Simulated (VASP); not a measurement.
# ScPd in VASP: single point with LDA

Aim: the single point of ScPd with LDA.

Program: VASP 6.6.1. These are calculated values, not measurements. Logs are shortened: lines on timing, memory, paths and dates and some standing lists are left out, and cuts for length are marked.

## (1) The cell of the first run

The cell holds a slab with vacuum, 10 atoms: a = 3.283 Å, b = 4.643 Å, c = 24.286 Å, α = 90.00°, β = 90.00°, γ = 90.00°.

## (2) Single point, LDA (atoms moved at random, drawn with an rms of 0.15 Å)

INCAR

```
SYSTEM = ScPd
  PREC = Accurate
  ENCUT = 400
  EDIFF = 1E-7
  ISMEAR = 0
  SIGMA = 0.1
  LREAL = .FALSE.
  LASPH = .TRUE.
  NELM = 100
  ALGO = Normal
  ISIF = 2
  LWAVE = .FALSE.
  LCHARG = .FALSE.
  LDIPOL = .TRUE.
  IDIPOL = 3
  DIPOL = 0.5 0.5 0.500
  GGA = CA
  NBANDS = 64
```

KPOINTS

```
regular mesh
0
G
  8 6 1
  0 0 0
```

POSCAR

```
ScPd
1.0
    3.2830000000      0.0000000000      0.0000000000
    0.0000000000      4.6428631253      0.0000000000
    0.0000000000      0.0000000000     24.2857262505
Sc Pd
5 5
Direct
    0.5194210000      0.0025120000      0.3137380000
    0.5184860000      0.4988780000      0.4053330000
    0.4760760000     -0.0156040000      0.4994040000
    0.4705390000      0.4794330000      0.5914500000
    0.4943490000      0.0114710000      0.6944520000
    0.0266680000      0.4679890000      0.3139260000
    0.0204410000      0.0187170000      0.4053430000
    0.0253450000      0.5174870000      0.4957310000
    0.0015040000      0.0262790000      0.5920980000
    0.0059020000      0.4994900000      0.6913900000
```

Potentials or basis: VASP PAW LDA potentials, release 64 (Sc_sv, Pd).

Command:

```bash
> cat potpaw_LDA.64/Sc_sv/POTCAR potpaw_LDA.64/Pd/POTCAR > POTCAR
> mpirun -np 1 vasp_std > vasp.out
```

OUTCAR:

```text
SYSTEM = ScPd
   PREC = Accurate
   ENCUT = 400
   EDIFF = 1E-7
   ISMEAR = 0
   LREAL = .FALSE.
   LASPH = .TRUE.
   NELM = 100
   ISIF = 2
   GGA = CA

 ion  position               nearest neighbor table
   1  0.519  0.003  0.314-   6 2.70   6 2.73   7 2.76   7 2.77   6 2.96   6 2.99   2 3.20   2 3.23

   2  0.518  0.499  0.405-   8 2.73   6 2.75   8 2.76   7 2.76   7 2.77   6 2.78   7 2.92   7 2.92
                             1 3.20   3 3.21   1 3.23   3 3.31
   3  0.476  0.984  0.499-   8 2.63   7 2.74   9 2.74   8 2.82   9 2.84   8 2.89   7 2.90   8 3.06
                             4 3.21   2 3.21   4 3.24   2 3.31
   4  0.471  0.479  0.591-   9 2.61   9 2.73   8 2.75  10 2.87   8 2.96   9 2.97  10 3.00   9 3.08
                             3 3.21   3 3.24   5 3.31
   5  0.494  0.011  0.694-  10 2.78  10 2.82  10 2.87  10 2.91   9 2.97   9 2.99   4 3.31
   6  0.027  0.468  0.314-   1 2.70   1 2.73   2 2.75   2 2.78   1 2.96   1 2.99   7 3.05   7 3.39

   7  0.020  0.019  0.405-   3 2.74   1 2.76   2 2.76   1 2.77   2 2.77   3 2.90   2 2.92   2 2.92
                             6 3.05   8 3.19   8 3.20   6 3.39
   8  0.025  0.517  0.496-   3 2.63   2 2.73   4 2.75   2 2.76   3 2.82   3 2.89   4 2.96   3 3.06
                             7 3.19   7 3.20   9 3.27   9 3.33
   9  0.002  0.026  0.592-   4 2.61   4 2.73   3 2.74   3 2.84   5 2.97   4 2.97   5 2.99   4 3.08
                            10 3.26   8 3.27   8 3.33  10 3.43
  10  0.006  0.499  0.691-   5 2.78   5 2.82   4 2.87   5 2.87   5 2.91   4 3.00   9 3.26   9 3.43

  LATTYP: Found a simple orthorhombic cell.
 ALAT       =     3.2830000000
 B/A-ratio  =     1.4142135624
 C/A-ratio  =     7.3974189005

  Lattice vectors:

 A1 = (   3.2830000000,   0.0000000000,   0.0000000000)
 A2 = (   0.0000000000,   4.6428631253,   0.0000000000)
 A3 = (   0.0000000000,   0.0000000000,  24.2857262505)

Analysis of symmetry for initial positions (statically):
=====================================================================
 Subroutine PRICEL returns:
 Original cell was already a primitive cell.

 Routine SETGRP: Setting up the symmetry group for a
 simple orthorhombic supercell.

 Subroutine GETGRP returns: Found  1 space group operations
 (whereof  1 operations were pure point group operations)
 out of a pool of  8 trial point group operations.

The static configuration has the point symmetry C_1 .

Analysis of symmetry for dynamics (positions and initial velocities):
=====================================================================
 Subroutine PRICEL returns:
 Original cell was already a primitive cell.

 Routine SETGRP: Setting up the symmetry group for a
 simple orthorhombic supercell.

 Subroutine GETGRP returns: Found  1 space group operations
 (whereof  1 operations were pure point group operations)
 out of a pool of  8 trial point group operations.

The dynamic configuration has the point symmetry C_1 .

 Subroutine INISYM returns: Found  1 space group operations
 (whereof  1 operations are pure point group operations),
 and found     1 'primitive' translations

----------------------------------------------------------------------------------------

                                     Primitive cell

  volume of cell :     370.1757

  direct lattice vectors                    reciprocal lattice vectors
     3.283000000  0.000000000  0.000000000     0.304599452  0.000000000  0.000000000
     0.000000000  4.642863125  0.000000000     0.000000000  0.215384338  0.000000000
     0.000000000  0.000000000 24.285726251     0.000000000  0.000000000  0.041176450

  length of vectors
     3.283000000  4.642863125 24.285726251     0.304599452  0.215384338  0.041176450

  position of ions in fractional coordinates (direct lattice)
     0.519421000  0.002512000  0.313738000
     0.518486000  0.498878000  0.405333000
     0.476076000  0.984396000  0.499404000
     0.470539000  0.479433000  0.591450000
     0.494349000  0.011471000  0.694452000
     0.026668000  0.467989000  0.313926000
     0.020441000  0.018717000  0.405343000
     0.025345000  0.517487000  0.495731000
     0.001504000  0.026279000  0.592098000
     0.005902000  0.499490000  0.691390000

  ion indices of the primitive-cell ions
   primitive index   ion index
                 1           1
                 2           2
[... 22 lines left out ...]
     0.000000000  0.000000000  0.041176450     0.000000000  0.000000000  1.000000000

  Length of vectors
     0.038074931  0.035897390  0.041176450

  Shift w.r.t. Gamma in fractional coordinates (k-lattice)
     0.000000000  0.000000000  0.000000000

 Subroutine IBZKPT returns following result:
 ===========================================

 Found     26 irreducible k-points:

 Following reciprocal coordinates:
            Coordinates               Weight
  0.000000  0.000000  0.000000      1.000000
  0.125000  0.000000  0.000000      2.000000
  0.250000  0.000000  0.000000      2.000000
  0.375000  0.000000  0.000000      2.000000
  0.500000  0.000000  0.000000      1.000000
  0.000000  0.166667  0.000000      2.000000
[... 16 lines left out ...]
  0.125000  0.500000  0.000000      2.000000
  0.250000  0.500000  0.000000      2.000000
 [... further k-points ...]
   k-points           NKPTS =     26   k-points in BZ     NKDIM =     26   number of bands    NBANDS=     64
   number of dos      NEDOS =    301   number of ions     NIONS =     10
   total plane-waves  NPLWV = 115200
   dimension x,y,z NGX =    24 NGY =   30 NGZ =  160
   dimension x,y,z NGXF=    48 NGYF=   60 NGZF=  320
   ions per type =               5   5
   NGX,Y,Z   is equivalent  to a cutoff of  12.15, 10.74, 10.95 a.u.
   NGXF,Y,Z  is equivalent  to a cutoff of  24.31, 21.48, 21.91 a.u.
 SYSTEM =  ScPd
   PREC   = accura    normal or accurate (medium, high low for compatibility)
   ISTART =      0    job   : 0-new  1-cont  2-samecut
   ICHARG =      2    charge: 1-file 2-atom 10-const
   ISPIN  =      1    spin polarized calculation?
   LNONCOLLINEAR =      F non collinear calculations
   LSORBIT =      F    spin-orbit coupling
   LASPH  =      T    aspherical Exc in radial PAW
   ENCUT  =  400.0 eV  29.40 Ry    5.42 a.u.   5.35  7.57 39.60*2*pi/ulx,y,z
   NELM   =    100;   NELMIN=  2; NELMDL= -5     # of ELM steps
   EDIFF  = 0.1E-06   stopping-criterion for ELM
   LREAL  =      F    real-space projection
   EDIFFG = 0.1E-05   stopping-criterion for IOM
   NSW    =      0    number of steps for IOM
   IBRION =     -1    ionic relax: 0-MD 1-quasi-New 2-CG
   NFREE  =      0    steps in history (QN), initial steepest desc. (CG)
   ISIF   =      2    stress and relaxation
   ISYM   =      2    0-nonsym 1-usesym 2-fastsym
   POTIM  = 0.5000    time-step for ionic-motion
   TEBEG  =    0.0;   TEEND  =   0.0 temperature during run
   PSTRESS=    0.0 pullay stress
   NELECT =     105.0000    total number of electrons
   NUPDOWN=      -1.0000    fix difference up-down
   EMIN   =  10.00;   EMAX   =-10.00  energy-range for DOS
   EFERMI =   0.00;   METHOD = LEGACY
   ISMEAR =     0;   SIGMA  =   0.10  broadening in eV -4-tet -1-fermi 0-gaus
   EFERMI_NEDOS =   21; number of points for ismear=-14 and -15
   IALGO  =     38    algorithm
   IMIX   =      4    mixing-type and parameters
     AMIX     =   0.40;   BMIX     =  1.00
     AMIX_MAG =   1.60;   BMIX_MAG =  1.00
  volume/ion in A,a.u.               =      37.02       249.81
  Fermi-wavevector in a.u.,A,eV,Ry     =   1.075644  2.032673 15.742083  1.157010
  Thomas-Fermi vector in A             =   2.211506
   LORBIT       =      0    0 simple, 1 ext, 2 COOP (PROOUT), +10 PAW based schemes
   GGA     = CA    functional components
   LHFCALC =     F    Hartree Fock is set to
   AEXX    =    0.0000 exact exchange contribution
   IVDW    =     0    specifies the selected vdW correction
   LEPSILON=     F    determine dielectric tensor
   LRPA    =     F    only Hartree local field effects (RPA)
 non-spin polarized calculation
 Gauss-broadening in eV      SIGMA  =   0.10
  energy-cutoff  :      400.00
  volume of cell :      370.18
 maximum number of plane-waves:      6757
 NGX is ok and might be reduce to    24
   NGX = 11   NGY = 15   NGZ = 79

 dipolmoment           0.000000      0.000000      0.000352 electrons x Angstroem

 number of electron     105.0000022 magnetization

 dipolmoment           0.000000      0.000000     -0.002914 electrons x Angstroem

 Free energy of the ion-electron system (eV)
  ---------------------------------------------------
  ext. energy  EPLUGINS =         0.00000000
  ---------------------------------------------------
  free energy    TOTEN  =       -71.81417376 eV

  energy without entropy =      -71.78369273  energy(sigma->0) =      -71.79893325

 E-fermi :   1.4136     XC(G=0):  -6.5337

 val. band max:        1.4063345443   @ k =   0.2500   0.5000   0.0000
 cond. band min:       1.4451011156   @ k =   0.3750   0.0000   0.0000
 fundamental gap:      0.0387665713
 Fermi energy:         1.4135664384

 k-point     1 :       0.0000    0.0000    0.0000
  band No.  band energies     occupation
      1     -48.2958      2.00000
      2     -48.1521      2.00000
      3     -47.8666      2.00000
      4     -47.7641      2.00000
      5     -47.6857      2.00000
      6     -27.3660      2.00000
[... 1597 lines left out ...]
     63       2.8973      0.00000
     64       2.9441      0.00000

 [... further k-points ...]

------------------------ aborting loop because EDIFF is reached ----------------------------------------

 vacuum level on the upper side and lower side of the slab       (xc-potential included)        -0.150        -0.128

  FORCE on cell =-STRESS in cart. coord.  units (eV):
  Direction    XX          YY          ZZ          XY          YZ          ZX
  --------------------------------------------------------------------------------------
  -------------------------------------------------------------------------------------
  Total       -9.2793037     -7.9468433     -5.3293261      0.3646821     -0.1038947      0.3587417
  in kB      -40.1622572    -34.3951631    -23.0661451      1.5784002     -0.4496725      1.5526894
  external PRESSURE =     -32.5411885 kB  Pullay stress =       0.0000000 kB

 VOLUME and BASIS-vectors are now :
 -----------------------------------------------------------------------------
  energy-cutoff  :      400.00
  volume of cell :      370.18
      direct lattice vectors                 reciprocal lattice vectors
     3.283000000  0.000000000  0.000000000     0.304599452  0.000000000  0.000000000
     0.000000000  4.642863125  0.000000000     0.000000000  0.215384338  0.000000000
     0.000000000  0.000000000 24.285726251     0.000000000  0.000000000  0.041176450

 POSITION                                       TOTAL-FORCE (eV/Angst)
 -----------------------------------------------------------------------------------
      1.70526      0.01166      7.61936         0.044903     -0.307580     -0.271862
      1.70219      2.31622      9.84381         0.054004      0.202062     -0.547676
      1.56296      4.57042     12.12839         0.433345      0.549818      0.000599
      1.54478      2.22594     14.36379         0.333852      0.765837      1.041609
      1.62295      0.05326     16.86527         0.054298     -0.170364     -0.473857
      0.08755      2.17281      7.62392        -0.054643      0.362995      0.770207
      0.06711      0.08690      9.84405        -0.143200     -0.344454     -0.076770
      0.08321      2.40262     12.03919        -0.402766     -0.510550      0.238105
      0.00494      0.12201     14.37953        -0.232482     -0.590646      0.444423
      0.01938      2.31906     16.79091        -0.087310      0.042882     -1.124777
 -----------------------------------------------------------------------------------
    total drift:                               -0.000963     -0.000711     -0.000617

  FREE ENERGIE OF THE ION-ELECTRON SYSTEM (eV)
  ---------------------------------------------------
  free  energy   TOTEN  =       -71.8141737630 eV

  energy  without entropy=      -71.7836927308  energy(sigma->0) =      -71.79893325

 vacuum level on the upper side and lower side of the slab         5.339         5.365
```

Wall time 15 min (1 thread of Intel Xeon Platinum 8488C (Sapphire Rapids), shared host); peak memory 0.45 GiB.

These settings aren't checked as converged (typed here: ENCUT = 400): the numbers below hold their error.

Results:

| Item | Value |
| --- | --- |
| Free energy | -71.8142 eV |
| Largest force | 1.335 eV/Å |
| Band gap on the k mesh | none (metal or under the smearing width) |
